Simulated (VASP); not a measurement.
Write the native input for VASP 6.6.1 that does the following.

```
Task                   : single point
Functional             : PBEsol
Potentials or basis    : VASP PAW PBE potentials, release 64 (Zn, Pt)
Cutoff                 : 520 eV
k mesh                 : 12 × 12 × 10
Occupations            : fermi-dirac, width 0.05 eV
Spin                   : no spin polarisation
Dipole correction      : no
Further INCAR settings : ALGO = Normal; EDIFF = 1e-07; NBANDS = 18
```

The structure of ZnPt lies in POSCAR:

```
ZnPt
1.0
    2.8354383895      0.0000000000      0.0000000000
    0.0000000000      2.8354383895      0.0000000000
    0.0000000000      0.0000000000      3.4714029999
Zn Pt
1 1
Direct
    0.5000000000      0.5000000000      0.5000000000
    0.0000000000      0.0000000000      0.0000000000
```

One way to write it, as run:

INCAR

```
SYSTEM = ZnPt
ALGO     = Normal         ! electronic algorithm
EDIFF    = 1E-7           ! SCF threshold, eV
ENCUT    = 520            ! plane-wave cutoff, eV
GGA      = PS             ! functional
ISIF     = 2              ! what is computed and relaxed
ISMEAR   = -1             ! smearing method
LASPH    = .True.         ! aspherical terms in the spheres
LCHARG   = .False.        ! write CHGCAR
LREAL    = .False.        ! projectors in reciprocal space
LWAVE    = .False.        ! write WAVECAR
NBANDS   = 18             ! bands
NELM     = 100            ! most SCF steps
PREC     = Accurate       ! precision mode
SIGMA    = 0.05           ! smearing width, eV
```

KPOINTS

```
k-points
0
Gamma
  12 12 10
  0 0 0
```

Potentials or basis: VASP PAW PBE potentials, release 64 (Zn, Pt).

Run with:

```sh
$ cat potpaw_PBE.64/Zn/POTCAR potpaw_PBE.64/Pt/POTCAR > POTCAR
$ mpirun -np 1 vasp_std > vasp.out
```

Results of the run:

```json
{
  "Pressure": "0.5 GPa",
  "Band gap on the k mesh": "none (metal or under the smearing width)"
}
```

Caveat: the PAW data sets were made with another functional, which shifts forces and pressure a little.

Wall time 29 s on 1 thread of Intel Xeon 6975P-C (shared host), peak memory 0.21 GiB.
